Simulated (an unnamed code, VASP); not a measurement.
# Cross-check of YbAgGe between VASP and the unnamed code, part 2 of 2

Aim: how closely do two programs agree when they are given the same cell, functional and k mesh?

VASP 6.6.1 and the unnamed code.

So far. Step 2 (unnamed code: single point, PBE, DFT+U): The run ends at a pressure of 7.19 GPa, with forces up to 0.22 eV/Å.

### Step 3. VASP: single point, PBE, DFT+U

Level of this step: PBE, DFT+U (Yb f 6 eV), spin-polarised from a ferromagnetic start; plane waves and PAW (Yb, Ag, Ge_d) (VASP).

The same cell, functional, mesh and smearing now go to VASP, with its own data sets and cutoff.

Lines of VASP's logs that name or quote its potential files are left out.

INCAR reads:

```
SYSTEM = YbAgGe
PREC = Normal
ENCUT = 420
EDIFF = 1E-06
NELM = 150
ISMEAR = -1
SIGMA = 0.05
LREAL = .FALSE.
ALGO = Normal
GGA = PE
NBANDS = 88
ISPIN = 2
MAGMOM = 1 1 1 0 0 0 0 0 0
LDAU = .TRUE.
LDAUTYPE = 2
LDAUL = 3 -1 -1
LDAUU = 6 0 0
LDAUJ = 0 0 0
LDAUPRINT = 1
LASPH = .TRUE.
LMAXMIX = 6
AMIX = 0.2
BMIX = 1E-04
AMIX_MAG = 0.8
BMIX_MAG = 1E-04
LORBIT = 11
LWAVE = .FALSE.
LCHARG = .TRUE.
KPAR = 4
```

POSCAR reads:

```
YbAgGe
1.0
    7.0524000000      0.0000000000      0.0000000000
   -3.5262000000      6.1075575576      0.0000000000
    0.0000000000      0.0000000000      4.1387000000
Yb Ag Ge
3 3 3
Direct
    0.5815900000      0.0000000000      0.0000000000
    0.4184100000      0.4184100000      0.0000000000
    0.0000000000      0.5815900000      0.0000000000
    0.2501100000      0.0000000000      0.5000000000
    0.7498900000      0.7498900000      0.5000000000
    0.0000000000      0.2501100000      0.5000000000
    0.0000000000      0.0000000000      0.0000000000
    0.3333333333      0.6666666667      0.5000000000
    0.6666666667      0.3333333333      0.5000000000
```

KPOINTS reads:

```
Automatic mesh
0
Gamma
6 6 8
0 0 0
```

Potentials, in the order of the species: Yb, Ag and Ge_d (PBE family, release 64).

The run is started by

```console
> mpirun -np 4 vasp_std
```

Numbers of over 12 decimals in the logs are rounded to 6 here.

The log of the run:

```text
[banner, memory and clock lines left out]
running    4 mpi-ranks, on    1 nodes
 distrk:  each k-point on    1 cores,    4 groups
 distr:  one band on    1 cores,    1 groups

 POSCAR found type information on POSCAR YbAgGe
 POSCAR found :  3 types and       9 ions
 LDA part: xc-table for (Slater+PW92), standard interpolation
 POSCAR, INCAR and KPOINTS ok, starting setup
 FFT: planning ... GRIDC
 FFT: planning ... GRID_SOFT
 FFT: planning ... GRID
 WAVECAR not read
 entering main loop
       N       E                     dE             d eps       ncg     rms          rms(c)
DAV:   1     0.193485779739E+04    0.19349E+04   -0.41169E+04 21360   0.867E+03
DAV:   2     0.494491585866E+03   -0.14404E+04   -0.13394E+04 20016   0.210E+03
DAV:   3     0.534684254581E+02   -0.44102E+03   -0.42242E+03 15152   0.435E+02
DAV:   4    -0.216289935108E+02   -0.75097E+02   -0.73177E+02 16488   0.162E+02
DAV:   5    -0.352964453822E+02   -0.13667E+02   -0.13572E+02 23528   0.702E+01    0.266E+02
DAV:   6    -0.326306028023E+02    0.26658E+01   -0.48249E+01 23800   0.278E+02    0.524E+01
DAV:   7    -0.342747860790E+02   -0.16442E+01   -0.21415E+01 20928   0.106E+02    0.308E+01
DAV:   8    -0.331254998682E+02    0.11493E+01   -0.95728E+00 22168   0.908E+01    0.400E+01
DAV:   9    -0.337717941405E+02   -0.64629E+00   -0.49784E+00 23592   0.316E+01    0.278E+01
DAV:  10    -0.335042680624E+02    0.26753E+00   -0.23107E+00 21480   0.372E+01    0.368E+01
DAV:  11    -0.335225888333E+02   -0.18321E-01   -0.64084E-01 22128   0.158E+01    0.196E+01
DAV:  12    -0.335674347486E+02   -0.44846E-01   -0.25534E-01 24480   0.623E+00    0.117E+01
DAV:  13    -0.335745806901E+02   -0.71459E-02   -0.39888E-01 21392   0.138E+01    0.162E+01
DAV:  14    -0.335731285982E+02    0.14521E-02   -0.43963E-02 22736   0.407E+00    0.991E+00
[...]
DAV:  20    -0.335766031834E+02    0.15744E-03   -0.29579E-04 22816   0.343E-01    0.577E-01
DAV:  21    -0.335766464847E+02   -0.43301E-04   -0.66418E-05 22272   0.213E-01    0.728E-01
DAV:  22    -0.335764138998E+02    0.23258E-03   -0.21362E-04 17888   0.504E-01    0.384E-01
DAV:  23    -0.335763527469E+02    0.61153E-04   -0.21567E-04 21576   0.373E-01    0.353E-01
DAV:  24    -0.335763807155E+02   -0.27969E-04   -0.21699E-04 22168   0.103E-01    0.364E-01
DAV:  25    -0.335763820290E+02   -0.13135E-05   -0.18943E-05 15944   0.246E-02    0.355E-01
DAV:  26    -0.335763841283E+02   -0.20993E-05   -0.15500E-06  9168   0.418E-02    0.338E-01
DAV:  27    -0.335763840785E+02    0.49800E-07   -0.25986E-06  9832   0.515E-02
   1 F= -.33576384E+02 E0= -.33551172E+02  d E =-.504240E-01  mag=     0.0048
```

Hardware: 4 MPI ranks of Intel Xeon 6975P-C (Granite Rapids), shared host.

OUTCAR, selected parts (step 3):

```text
ion  position               nearest neighbor table
   1  0.582  0.000  0.000-   7 2.95   9 2.96   9 2.96   8 2.96   8 2.96   4 3.12   4 3.12   5 3.30
                             5 3.30   6 3.30   6 3.30   2 3.66   3 3.66   2 3.66   3 3.66
   2  0.418  0.418  0.000-   7 2.95   8 2.96   8 2.96   9 2.96   9 2.96   5 3.12   5 3.12   4 3.30
                             4 3.30   6 3.30   6 3.30   1 3.66   1 3.66   3 3.66   3 3.66
   3  0.000  0.582  0.000-   7 2.95   8 2.96   8 2.96   9 2.96   9 2.96   6 3.12   6 3.12   4 3.30
                             4 3.30   5 3.30   5 3.30   1 3.66   1 3.66   2 3.66   2 3.66
   4  0.250  0.000  0.500-   8 2.69   9 2.69   7 2.72   7 2.72   6 3.06   5 3.06   1 3.12   1 3.12
                             2 3.30   3 3.30   3 3.30   2 3.30
   5  0.750  0.750  0.500-   9 2.69   8 2.69   7 2.72   7 2.72   6 3.06   4 3.06   2 3.12   2 3.12
                             1 3.30   1 3.30   3 3.30   3 3.30
   6  0.000  0.250  0.500-   9 2.69   8 2.69   7 2.72   7 2.72   5 3.06   4 3.06   3 3.12   3 3.12
                             1 3.30   1 3.30   2 3.30   2 3.30
   7  0.000  0.000  0.000-   5 2.72   6 2.72   5 2.72   6 2.72   4 2.72   4 2.72   2 2.95   3 2.95
                             1 2.95
   8  0.333  0.667  0.500-   4 2.69   6 2.69   5 2.69   3 2.96   3 2.96   1 2.96   1 2.96   2 2.96
                             2 2.96
   9  0.667  0.333  0.500-   6 2.69   4 2.69   5 2.69   1 2.96   1 2.96   3 2.96   3 2.96   2 2.96
                             2 2.96

  LATTYP: Found a hexagonal cell.
 ALAT       =     7.0524000000
 C/A-ratio  =     0.5868498667

 Subroutine GETGRP returns: Found 12 space group operations
 (whereof 12 operations were pure point group operations)

The static configuration has the point symmetry D_3h.

 Found     35 irreducible k-points:

   k-points           NKPTS =     35   k-points in BZ     NKDIM =     35   number of bands    NBANDS=     88

   dimension x,y,z NGX =    36 NGY =   36 NGZ =   24
   dimension x,y,z NGXF=    72 NGYF=   72 NGZF=   48

   ENCUT  =  420.0 eV  30.87 Ry    5.56 a.u.  11.78 11.78  6.92*2*pi/ulx,y,z

   NELECT =     147.0000    total number of electrons

 k-points in reciprocal lattice and weights: Automatic mesh
   0.00000000  0.00000000  0.00000000       0.003
   0.16666667  0.00000000  0.00000000       0.021
   0.33333333  0.00000000  0.00000000       0.021
   0.50000000  0.00000000  0.00000000       0.010
   0.16666667  0.16666667  0.00000000       0.021
   0.33333333  0.16666667  0.00000000       0.042
   0.33333333  0.33333333  0.00000000       0.007
   0.00000000  0.00000000  0.12500000       0.007
   0.16666667  0.00000000  0.12500000       0.042
[...]
0.33333333  0.16666667  0.50000000       0.042
   0.33333333  0.33333333  0.50000000       0.007

atom =   1  type =  1  l = 3

 onsite density matrix

spin component  1

  0.9861  0.0000  0.0005 -0.0000 -0.0000 -0.0000  0.0000
  0.0000  0.9834  0.0000 -0.0000 -0.0000  0.0000  0.0000
  0.0005  0.0000  0.9798  0.0000  0.0000 -0.0000  0.0000
 -0.0000 -0.0000  0.0000  0.9827  0.0000 -0.0040  0.0000
 -0.0000 -0.0000  0.0000  0.0000  0.9855 -0.0000  0.0036
 -0.0000  0.0000 -0.0000 -0.0040 -0.0000  0.9777  0.0000
  0.0000  0.0000  0.0000  0.0000  0.0036  0.0000  0.9818

spin component  2

  0.9860  0.0000  0.0005 -0.0000 -0.0000 -0.0000  0.0000
  0.0000  0.9832  0.0000 -0.0000 -0.0000  0.0000  0.0000
  0.0005  0.0000  0.9796  0.0000  0.0000 -0.0000  0.0000
 -0.0000 -0.0000  0.0000  0.9825  0.0000 -0.0041 -0.0000
 -0.0000 -0.0000  0.0000  0.0000  0.9854 -0.0000  0.0036
 -0.0000  0.0000 -0.0000 -0.0041 -0.0000  0.9775  0.0000
  0.0000  0.0000  0.0000 -0.0000  0.0036  0.0000  0.9817

 occupancies and eigenvectors

[...]
o =  0.9860  v =  0.0000  0.0000  0.0000  0.0000  0.0000  0.0000  0.0000  0.9974  0.0000 -0.0358  0.0000 -0.0620 -0.0000  0.0000      0.0000  0.0000  0.0000  0.0000  0.0000  0.0000  0.0000  0.0000  0.0000  0.0000  0.0000  0.0000  0.0000  0.0000
  o =  0.9861  v =  0.9971 -0.0000 -0.0381 -0.0000 -0.0660  0.0000  0.0000  0.0000  0.0000  0.0000  0.0000  0.0000  0.0000  0.0000      0.0000  0.0000  0.0000  0.0000  0.0000  0.0000  0.0000  0.0000  0.0000  0.0000  0.0000  0.0000  0.0000  0.0000
  o =  0.9876  v =  0.0000  0.0000  0.0000  0.0000  0.0000  0.0000  0.0000  0.0000 -0.0000 -0.7406 -0.0000  0.4276  0.0000 -0.5183      0.0000  0.0000  0.0000  0.0000  0.0000  0.0000  0.0000  0.0000  0.0000  0.0000  0.0000  0.0000  0.0000  0.0000
  o =  0.9876  v =  0.0000  0.0000 -0.7410 -0.0000  0.4278 -0.0000 -0.5176  0.0000  0.0000  0.0000  0.0000  0.0000  0.0000  0.0000      0.0000  0.0000  0.0000  0.0000  0.0000  0.0000  0.0000  0.0000  0.0000  0.0000  0.0000  0.0000  0.0000  0.0000

 average (electrostatic) potential at core
       1 -29.6509       2 -29.6509       3 -29.6509       4 -74.2705       5 -74.2705
       6 -74.2705       7 -73.4339       8 -72.9776       9 -72.9776

 E-fermi :   5.3395

 spin component 1
 k-point     1 :       0.0000    0.0000    0.0000
  band No.  band energies     occupation
    ...
     67       4.4874      1.00000
     68       4.4874      1.00000
     69       4.5132      1.00000
     70       4.5132      1.00000
     71       5.2088      0.93186
     72       5.5957      0.00592
     73       6.2488      0.00000
     74       6.4467      0.00000
     75       6.4468      0.00000
     76       7.1893      0.00000
    ...

 k-point     2 :       0.1667    0.0000    0.0000
  band No.  band energies     occupation
    ...
     67       4.5034      1.00000
     68       4.5135      1.00000
     69       4.5149      1.00000
     70       4.5176      1.00000
     71       5.2074      0.93352
     72       5.4931      0.04434
     73       5.5764      0.00869
     74       6.2669      0.00000
     75       6.5594      0.00000
     76       6.9580      0.00000
    ...

 k-point     3 :       0.3333    0.0000    0.0000
  band No.  band energies     occupation
    ...
     68       4.5146      1.00000
     69       4.5975      1.00000
     70       4.7596      0.99999
     71       4.8614      0.99993
     72       5.2308      0.89803
     73       5.5832      0.00759
     74       5.7971      0.00011
     75       6.2861      0.00000
     76       6.6770      0.00000
     77       7.4276      0.00000
    ...

 k-point     4 :       0.5000    0.0000    0.0000
  band No.  band energies     occupation
    ...
     68       4.5148      1.00000
     69       4.5874      1.00000
     70       5.0204      0.99831
     71       5.2029      0.93897
     72       5.2456      0.86736
     73       5.5371      0.01888
     74       5.7590      0.00023
     75       5.8512      0.00004
     76       6.6891      0.00000
     77       7.0294      0.00000
    ...

 k-point     5 :       0.1667    0.1667    0.0000
  band No.  band energies     occupation
    ...
     68       4.5139      1.00000
     69       4.5847      1.00000
     70       4.6440      1.00000
     71       4.8750      0.99991
     72       5.2343      0.89126
     73       5.5532      0.01374
     74       6.0657      0.00000
     75       6.4461      0.00000
     76       6.6273      0.00000
     77       7.3851      0.00000
    ...

 k-point     6 :       0.3333    0.1667    0.0000
  band No.  band energies     occupation
    ...
     67       4.5005      1.00000
     68       4.5140      1.00000
     69       4.5705      1.00000
     70       5.0055      0.99875
     71       5.3056      0.66341
     72       5.3747      0.33099
     73       5.6031      0.00511
     74       5.6800      0.00110
     75       5.9405      0.00001
     76       6.7263      0.00000
    ...

  Total        7.1116834      7.1116834      8.1485439     -0.0000000      0.0000000      0.0000000
  in kB       63.9167294     63.9167294     73.2355828     -0.0000000      0.0000000      0.0000000
  external PRESSURE =      67.0230139 kB  Pullay stress =       0.0000000 kB

  energy-cutoff  :      420.00
  volume of cell :      178.27
      direct lattice vectors                 reciprocal lattice vectors
     7.052400000  0.000000000  0.000000000     0.141795701  0.081865786  0.000000000
    -3.526200000  6.107557558  0.000000000     0.000000000  0.163731572  0.000000000
     0.000000000  0.000000000  4.138700000     0.000000000  0.000000000  0.241621765

 POSITION                                       TOTAL-FORCE (eV/Angst)
 -----------------------------------------------------------------------------------
      4.10161      0.00000      0.00000        -0.050952     -0.000000      0.000000
      1.47540      2.55546      0.00000         0.025476      0.044126     -0.000000
     -2.05080      3.55209      0.00000         0.025476     -0.044126      0.000000
      1.76388      0.00000      2.06935        -0.186271     -0.000000     -0.000000
      2.64426      4.58000      2.06935         0.093135      0.161315     -0.000000
     -0.88194      1.52756      2.06935         0.093135     -0.161315     -0.000000
      0.00000      0.00000      0.00000         0.000000     -0.000000     -0.000000
     -0.00000      4.07171      2.06935        -0.000000     -0.000000     -0.000000
      3.52620      2.03585      2.06935         0.000000      0.000000     -0.000000
 -----------------------------------------------------------------------------------
    total drift:                                0.000042      0.000072     -0.000042

  FREE ENERGIE OF THE ION-ELECTRON SYSTEM (eV)
  ---------------------------------------------------
  free  energy   TOTEN  =       -33.5763840785 eV

  energy  without entropy=      -33.5259600658  energy(sigma->0) =      -33.55117207

 total charge
# of ion       s       p       d       f       tot
--------------------------------------------------
    1        2.135   6.084   0.384  13.743  22.346
    2        2.135   6.084   0.384  13.743  22.346
    3        2.135   6.084   0.384  13.743  22.346
    4        0.471   0.384   9.089   0.000   9.944
    5        0.471   0.384   9.089   0.000   9.944
    6        0.471   0.384   9.089   0.000   9.944
    7        1.152   1.189  10.012   0.000  12.353
    8        1.150   1.275   9.995   0.000  12.420
    9        1.150   1.275   9.995   0.000  12.420
--------------------------------------------------
tot         11.270  23.144  58.419  41.229 134.062

 magnetization (x)
# of ion       s       p       d       f       tot
--------------------------------------------------
    1       -0.000  -0.000   0.000   0.000   0.000
    2       -0.000  -0.000   0.000   0.000   0.000
    3       -0.000  -0.000   0.000   0.000   0.000
    4       -0.000   0.000   0.000   0.000   0.000
    5       -0.000   0.000   0.000   0.000   0.000
    6       -0.000   0.000   0.000   0.000   0.000
    7        0.000   0.000   0.000   0.000   0.000
    8        0.000   0.000   0.000   0.000   0.000
    9        0.000   0.000   0.000   0.000   0.000
--------------------------------------------------
tot          0.000   0.000   0.000   0.001   0.001

[... 6 further parts left out ...]
```

DFT+U on an f shell has many metastable occupations, and no search among them was made.

### Step 4. Differences

Known differences besides the PAW data sets themselves: U acts on the PAW sphere in VASP and on atomic orbitals in the unnamed code, so only states and trends compare; the data sets hold 171 valence electrons in the unnamed code (default PAW (the set named soft_2) files) and 147 in VASP; the cutoff is 420 eV in the unnamed code and 420 eV in VASP (PREC = Normal). Total energies have different zeros and are not compared.

Compared:

| quantity | unnamed code | VASP | difference |
| --- | --- | --- | --- |
| pressure (GPa) | 7.19 | 6.70 | +0.49 |

Forces (eV/Å; atoms numbered as in POSCAR):

| atom | unnamed code x, y, z | VASP x, y, z |
| --- | --- | --- |
| Yb1 | -0.040, 0.000, 0.000 | -0.051, 0.000, 0.000 |
| Yb2 | 0.020, 0.034, 0.000 | 0.025, 0.044, 0.000 |
| Yb3 | 0.020, -0.034, 0.000 | 0.025, -0.044, 0.000 |
| Ag4 | -0.216, 0.000, 0.000 | -0.186, 0.000, 0.000 |
| Ag5 | 0.108, 0.187, 0.000 | 0.093, 0.161, 0.000 |
| Ag6 | 0.108, -0.187, 0.000 | 0.093, -0.161, 0.000 |
| Ge7 | 0.000, 0.000, 0.000 | 0.000, 0.000, 0.000 |
| Ge8 | 0.000, 0.000, 0.000 | 0.000, 0.000, 0.000 |
| Ge9 | 0.000, 0.000, 0.000 | 0.000, 0.000, 0.000 |

The forces differ by 10 meV/Å r.m.s., which is 16.2 % of the r.m.s. force of 0.06 eV/Å (both taken over all components). The unnamed code's pressure holds a Pulay correction of 0.07 GPa; VASP's holds none.

### Step 5. Outcome

```json
{"r.m.s. force difference (single point, PBE, DFT+U)": "10 meV/Å"}
```

What this shows: The r.m.s. force difference is 10 meV/Å (single point, PBE, DFT+U), within the 12 meV/Å picked in this series as the mark of a large difference. How closely two codes agree says nothing of how well the functional describes the real material.

[Lines on the potential files, build, host, timing and source positions are cut from VASP's logs without a mark.]

[Logs are printed without paths, hosts, clocks, repeated set-up lines and the standing remarks that a program may print on its own settings, such as how far it seeks lower states.]

[Hosts, paths, dates, database ids (printed as entryN), source tags and the programs' standing remarks are cut or masked in the printed files.]
